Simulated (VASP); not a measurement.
# Be2Ag (Cm) in VASP: further runs, part 2 of 2

VASP 6.6.1. Earlier steps stand in the parts before.

## (3) Single point, PBEsol (atom 5 (Ag) moved -0.300 Å towards its neighbour atom 1 (Be) at 2.629 Å)

Input file INCAR:

```
SYSTEM = Be2Ag
PREC = Accurate
ENCUT = 520
EDIFF = 1E-6
ISMEAR = 0
SIGMA = 0.15
LREAL = .FALSE.
LASPH = .TRUE.
NELM = 100
ALGO = Normal
ISIF = 2
LWAVE = .FALSE.
LCHARG = .FALSE.
GGA = PS
NBANDS = 24
```

Input file KPOINTS:

```
regular mesh
0
G
  14 14 14
  0 0 0
```

Input file POSCAR:

```
Be2Ag
1.0
    0.0000000000      3.1701579970      3.1701579970
    3.1701579970      0.0000000000      3.1701579970
    3.1701579970      3.1701579970      0.0000000000
Be Ag
4 2
Direct
    0.1250000000      0.1250000000      0.1250000000
    0.6250000000      0.1250000000      0.1250000000
    0.1250000000      0.1250000000      0.6250000000
    0.1250000000      0.6250000000      0.1250000000
    0.5427991618      0.5427991618      0.4286680637
    0.7500000000      0.7500000000      0.7500000000
```

Potentials or basis: VASP PAW PBE potentials, release 64 (Be, Ag).

On the command line:

```sh
cat potpaw_PBE.64/Be/POTCAR potpaw_PBE.64/Ag/POTCAR > POTCAR
mpirun -np 1 vasp_std > vasp.out
```

OUTCAR:

```text
SYSTEM = Be2Ag
   PREC = Accurate
   ENCUT = 520
   EDIFF = 1E-6
   ISMEAR = 0
   LREAL = .FALSE.
   LASPH = .TRUE.
   NELM = 100
   ISIF = 2
   GGA = PS

 ion  position               nearest neighbor table
   1  0.125  0.125  0.125-   2 2.24   3 2.24   4 2.24   3 2.24   4 2.24   2 2.24   5 2.51   5 2.51
                             6 2.63   6 2.63   6 2.63   5 2.93
   2  0.625  0.125  0.125-   1 2.24   3 2.24   4 2.24   1 2.24   3 2.24   4 2.24   5 2.39   5 2.62
                             6 2.63   6 2.63   6 2.63   5 2.83
   3  0.125  0.125  0.625-   1 2.24   1 2.24   2 2.24   4 2.24   4 2.24   2 2.24   5 2.62   5 2.62
                             6 2.63   6 2.63   6 2.63   5 2.83
   4  0.125  0.625  0.125-   1 2.24   3 2.24   1 2.24   2 2.24   3 2.24   2 2.24   5 2.39   5 2.62
                             6 2.63   6 2.63   6 2.63   5 2.83
   5  0.543  0.543  0.429-   4 2.39   2 2.39   6 2.49   1 2.51   1 2.51   3 2.62   3 2.62   4 2.62
                             2 2.62   6 2.71   2 2.83   4 2.83   3 2.83   6 2.91   6 2.91   1 2.93
   6  0.750  0.750  0.750-   5 2.49   2 2.63   3 2.63   4 2.63   2 2.63   4 2.63   2 2.63   3 2.63
                             3 2.63   4 2.63   1 2.63   1 2.63   1 2.63   5 2.71   5 2.91   5 2.91

  LATTYP: Found a face centered cubic cell.
 ALAT       =     6.3403159940

  Lattice vectors:

 A1 = (   0.0000000000,   3.1701579970,   3.1701579970)
 A2 = (   3.1701579970,   0.0000000000,   3.1701579970)
 A3 = (   3.1701579970,   3.1701579970,   0.0000000000)

Analysis of symmetry for initial positions (statically):
=====================================================================
 Subroutine PRICEL returns:
 Original cell was already a primitive cell.

 Routine SETGRP: Setting up the symmetry group for a
 face centered cubic supercell.

 Subroutine GETGRP returns: Found  2 space group operations
 (whereof  2 operations were pure point group operations)
 out of a pool of 48 trial point group operations.

The static configuration has the point symmetry C_1h.

Analysis of symmetry for dynamics (positions and initial velocities):
=====================================================================
 Subroutine PRICEL returns:
 Original cell was already a primitive cell.

 Routine SETGRP: Setting up the symmetry group for a
 face centered cubic supercell.

 Subroutine GETGRP returns: Found  2 space group operations
 (whereof  2 operations were pure point group operations)
 out of a pool of 48 trial point group operations.

The dynamic configuration has the point symmetry C_1h.

 Subroutine INISYM returns: Found  2 space group operations
 (whereof  2 operations are pure point group operations),
 and found     1 'primitive' translations

----------------------------------------------------------------------------------------

                                     Primitive cell

  volume of cell :      63.7196

  direct lattice vectors                    reciprocal lattice vectors
     0.000000000  3.170157997  3.170157997    -0.157720846  0.157720846  0.157720846
     3.170157997  0.000000000  3.170157997     0.157720846 -0.157720846  0.157720846
     3.170157997  3.170157997  0.000000000     0.157720846  0.157720846 -0.157720846

  length of vectors
     4.483280434  4.483280434  4.483280434     0.273180518  0.273180518  0.273180518
[... 49 lines left out ...]
  0.071429  0.071429  0.071429      2.000000
  0.142857  0.000000  0.000000      4.000000
  0.000000  0.000000  0.142857      2.000000
[... 16 lines left out ...]
  0.071429  0.071429  0.000000      2.000000
  0.000000  0.071429  0.071429      4.000000
 [... further k-points ...]
   k-points           NKPTS =    744   k-points in BZ     NKDIM =    744   number of bands    NBANDS=     24
   number of dos      NEDOS =    301   number of ions     NIONS =      6
   total plane-waves  NPLWV =  46656
   dimension x,y,z NGX =    36 NGY =   36 NGZ =   36
   dimension x,y,z NGXF=    72 NGYF=   72 NGZF=   72
   ions per type =               4   2
   NGX,Y,Z   is equivalent  to a cutoff of  13.35, 13.35, 13.35 a.u.
   NGXF,Y,Z  is equivalent  to a cutoff of  26.70, 26.70, 26.70 a.u.
 SYSTEM =  Be2Ag
   PREC   = accura    normal or accurate (medium, high low for compatibility)
   ISTART =      0    job   : 0-new  1-cont  2-samecut
   ICHARG =      2    charge: 1-file 2-atom 10-const
   ISPIN  =      1    spin polarized calculation?
   LNONCOLLINEAR =      F non collinear calculations
   LSORBIT =      F    spin-orbit coupling
   LASPH  =      T    aspherical Exc in radial PAW
   ENCUT  =  520.0 eV  38.22 Ry    6.18 a.u.   8.34  8.34  8.34*2*pi/ulx,y,z
   NELM   =    100;   NELMIN=  2; NELMDL= -5     # of ELM steps
   EDIFF  = 0.1E-05   stopping-criterion for ELM
   LREAL  =      F    real-space projection
   EDIFFG = 0.1E-04   stopping-criterion for IOM
   NSW    =      0    number of steps for IOM
   IBRION =     -1    ionic relax: 0-MD 1-quasi-New 2-CG
   NFREE  =      0    steps in history (QN), initial steepest desc. (CG)
   ISIF   =      2    stress and relaxation
   ISYM   =      2    0-nonsym 1-usesym 2-fastsym
   POTIM  = 0.5000    time-step for ionic-motion
   TEBEG  =    0.0;   TEEND  =   0.0 temperature during run
   PSTRESS=    0.0 pullay stress
   NELECT =      30.0000    total number of electrons
   NUPDOWN=      -1.0000    fix difference up-down
   EMIN   =  10.00;   EMAX   =-10.00  energy-range for DOS
   EFERMI =   0.00;   METHOD = LEGACY
   ISMEAR =     0;   SIGMA  =   0.15  broadening in eV -4-tet -1-fermi 0-gaus
   EFERMI_NEDOS =   21; number of points for ismear=-14 and -15
   IALGO  =     38    algorithm
   IMIX   =      4    mixing-type and parameters
     AMIX     =   0.40;   BMIX     =  1.00
     AMIX_MAG =   1.60;   BMIX_MAG =  1.00
  volume/ion in A,a.u.               =      10.62        71.67
  Fermi-wavevector in a.u.,A,eV,Ry     =   1.273574  2.406707 22.068540  1.621992
  Thomas-Fermi vector in A             =   2.406390
   LORBIT       =      0    0 simple, 1 ext, 2 COOP (PROOUT), +10 PAW based schemes
   GGA     = PS    functional components
   LHFCALC =     F    Hartree Fock is set to
   AEXX    =    0.0000 exact exchange contribution
   IVDW    =     0    specifies the selected vdW correction
   LEPSILON=     F    determine dielectric tensor
   LRPA    =     F    only Hartree local field effects (RPA)
 non-spin polarized calculation
 Gauss-broadening in eV      SIGMA  =   0.15
  energy-cutoff  :      520.00
  volume of cell :       63.72
 maximum number of plane-waves:      1739
 NGX is ok and might be reduce to    36
   NGX = 17   NGY = 17   NGZ = 17

 number of electron      30.0000005 magnetization

 Free energy of the ion-electron system (eV)
  ---------------------------------------------------
  ext. energy  EPLUGINS =         0.00000000
  ---------------------------------------------------
  free energy    TOTEN  =       -22.39465765 eV

  energy without entropy =      -22.38506504  energy(sigma->0) =      -22.38986135

 E-fermi :   8.2847     XC(G=0): -11.7309

 val. band max:        8.2836731063   @ k =   0.1429  -0.4286  -0.2857
 cond. band min:       8.2895364763   @ k =   0.0714  -0.2857  -0.2143
 fundamental gap:      0.0058633700
 Fermi energy:         8.2846537701

 k-point     1 :       0.0000    0.0000    0.0000
  band No.  band energies     occupation
      1      -1.8250      2.00000
      2       1.3486      2.00000
      3       1.4220      2.00000
      4       1.7712      2.00000
      5       1.9608      2.00000
      6       2.0088      2.00000
[... 637 lines left out ...]
     23      14.2900      0.00000
     24      14.7285      0.00000

 [... further k-points ...]

------------------------ aborting loop because EDIFF is reached ----------------------------------------

  FORCE on cell =-STRESS in cart. coord.  units (eV):
  Direction    XX          YY          ZZ          XY          YZ          ZX
  --------------------------------------------------------------------------------------
  -------------------------------------------------------------------------------------
  Total        1.3400648      1.3400648      1.3946508      1.6292241     -0.9834252     -0.9834251
  in kB       33.6948604     33.6948604     35.0673825     40.9655409    -24.7274411    -24.7274405
  external PRESSURE =      34.1523677 kB  Pullay stress =       0.0000000 kB

 VOLUME and BASIS-vectors are now :
 -----------------------------------------------------------------------------
  energy-cutoff  :      520.00
  volume of cell :       63.72
      direct lattice vectors                 reciprocal lattice vectors
     0.000000000  3.170157997  3.170157997    -0.157720846  0.157720846  0.157720846
     3.170157997  0.000000000  3.170157997     0.157720846 -0.157720846  0.157720846
     3.170157997  3.170157997  0.000000000     0.157720846  0.157720846 -0.157720846

 POSITION                                       TOTAL-FORCE (eV/Angst)
 -----------------------------------------------------------------------------------
      0.79254      0.79254      0.79254        -0.081284     -0.081284      0.137676
      0.79254      2.37762      2.37762         0.031474     -0.088028      0.422673
      2.37762      2.37762      0.79254        -0.078680     -0.078680      0.180454
      2.37762      0.79254      2.37762        -0.088028      0.031474      0.422673
      3.07970      3.07970      3.44152         1.087903      1.087903     -2.416183
      4.75524      4.75524      4.75524        -0.871384     -0.871384      1.252708
 -----------------------------------------------------------------------------------
    total drift:                               -0.000008     -0.000008      0.000211

  FREE ENERGIE OF THE ION-ELECTRON SYSTEM (eV)
  ---------------------------------------------------
  free  energy   TOTEN  =       -22.3946576460 eV

  energy  without entropy=      -22.3850650444  energy(sigma->0) =      -22.38986135
```

OSZICAR:

```text
N       E                     dE             d eps       ncg     rms          rms(c)
DAV:   1     0.133528517092E+03    0.13353E+03   -0.14063E+04 35712   0.117E+03
DAV:   2    -0.233598757179E+02   -0.15689E+03   -0.14717E+03 40504   0.255E+02
DAV:   3    -0.273271698895E+02   -0.39673E+01   -0.39318E+01 46960   0.435E+01
DAV:   4    -0.273548141227E+02   -0.27644E-01   -0.27639E-01 37840   0.427E+00
DAV:   5    -0.273551554684E+02   -0.34135E-03   -0.34134E-03 46952   0.442E-01    0.160E+01
DAV:   6    -0.228579455959E+02    0.44972E+01   -0.21017E+01 40872   0.511E+01    0.119E+01
DAV:   7    -0.224530293021E+02    0.40492E+00   -0.24103E+00 38368   0.156E+01    0.420E+00
DAV:   8    -0.224063194275E+02    0.46710E-01   -0.13370E-01 45088   0.303E+00    0.118E+00
DAV:   9    -0.223948943328E+02    0.11425E-01   -0.12646E-02 41384   0.140E+00    0.166E-01
DAV:  10    -0.223947562623E+02    0.13807E-03   -0.14341E-03 45048   0.329E-01    0.742E-02
DAV:  11    -0.223946669965E+02    0.89266E-04   -0.19068E-04 39656   0.133E-01    0.415E-02
DAV:  12    -0.223946573889E+02    0.96076E-05   -0.27621E-05 45344   0.427E-02    0.787E-03
DAV:  13    -0.223946576460E+02   -0.25709E-06   -0.23139E-06 35536   0.103E-02
   1 F= -.22394658E+02 E0= -.22389861E+02  d E =-.959260E-02
```

stdout:

```text
POSCAR found type information on POSCAR BeAg
 POSCAR found :  2 types and       6 ions
 scaLAPACK will be used
 -----------------------------------------------------------------------------
|                                                                             |
|                                                                             |
|     You enforced a specific xc type in the INCAR file but a different       |
|     I HOPE YOU KNOW WHAT YOU ARE DOING!                                     |
|                                                                             |
 -----------------------------------------------------------------------------

 LDA part: xc-table for (Slater+PW92), standard interpolation
 POSCAR, INCAR and KPOINTS ok, starting setup
 FFT: planning ... GRIDC
 FFT: planning ... GRID_SOFT
 FFT: planning ... GRID
 WAVECAR not read
 entering main loop
```

It took 19 min on 1 thread of Intel Xeon Platinum 8375C at 2.90GHz (Ice Lake), shared host; peak memory 0.97 GiB.

Results:

```yaml
Free_energy: -22.3947 eV
Pressure: 3.4 GPa
Largest_force: 2.864 eV/Å
Band_gap_on_the_k_mesh: zero (bands 15 and 16 overlap by 2.48 eV)
```

Forces on the atoms (eV/Å):
```
Be  -0.081 -0.081  0.138
Be   0.031 -0.088  0.423
Be  -0.079 -0.079  0.180
Be  -0.088  0.031  0.423
Ag   1.088  1.088 -2.416
Ag  -0.871 -0.871  1.253
```

Stress tensor (GPa, compression positive):
```
 3.37  4.10 -2.47
 4.10  3.37 -2.47
-2.47 -2.47  3.51
```

Caveat: the cell differs from its parent crystal (atom 5 (Ag) moved -0.300 Å towards its neighbour atom 1 (Be) at 2.629 Å); the cell stands under pressure; the PAW data sets were made with another functional, which shifts forces and pressure a little.
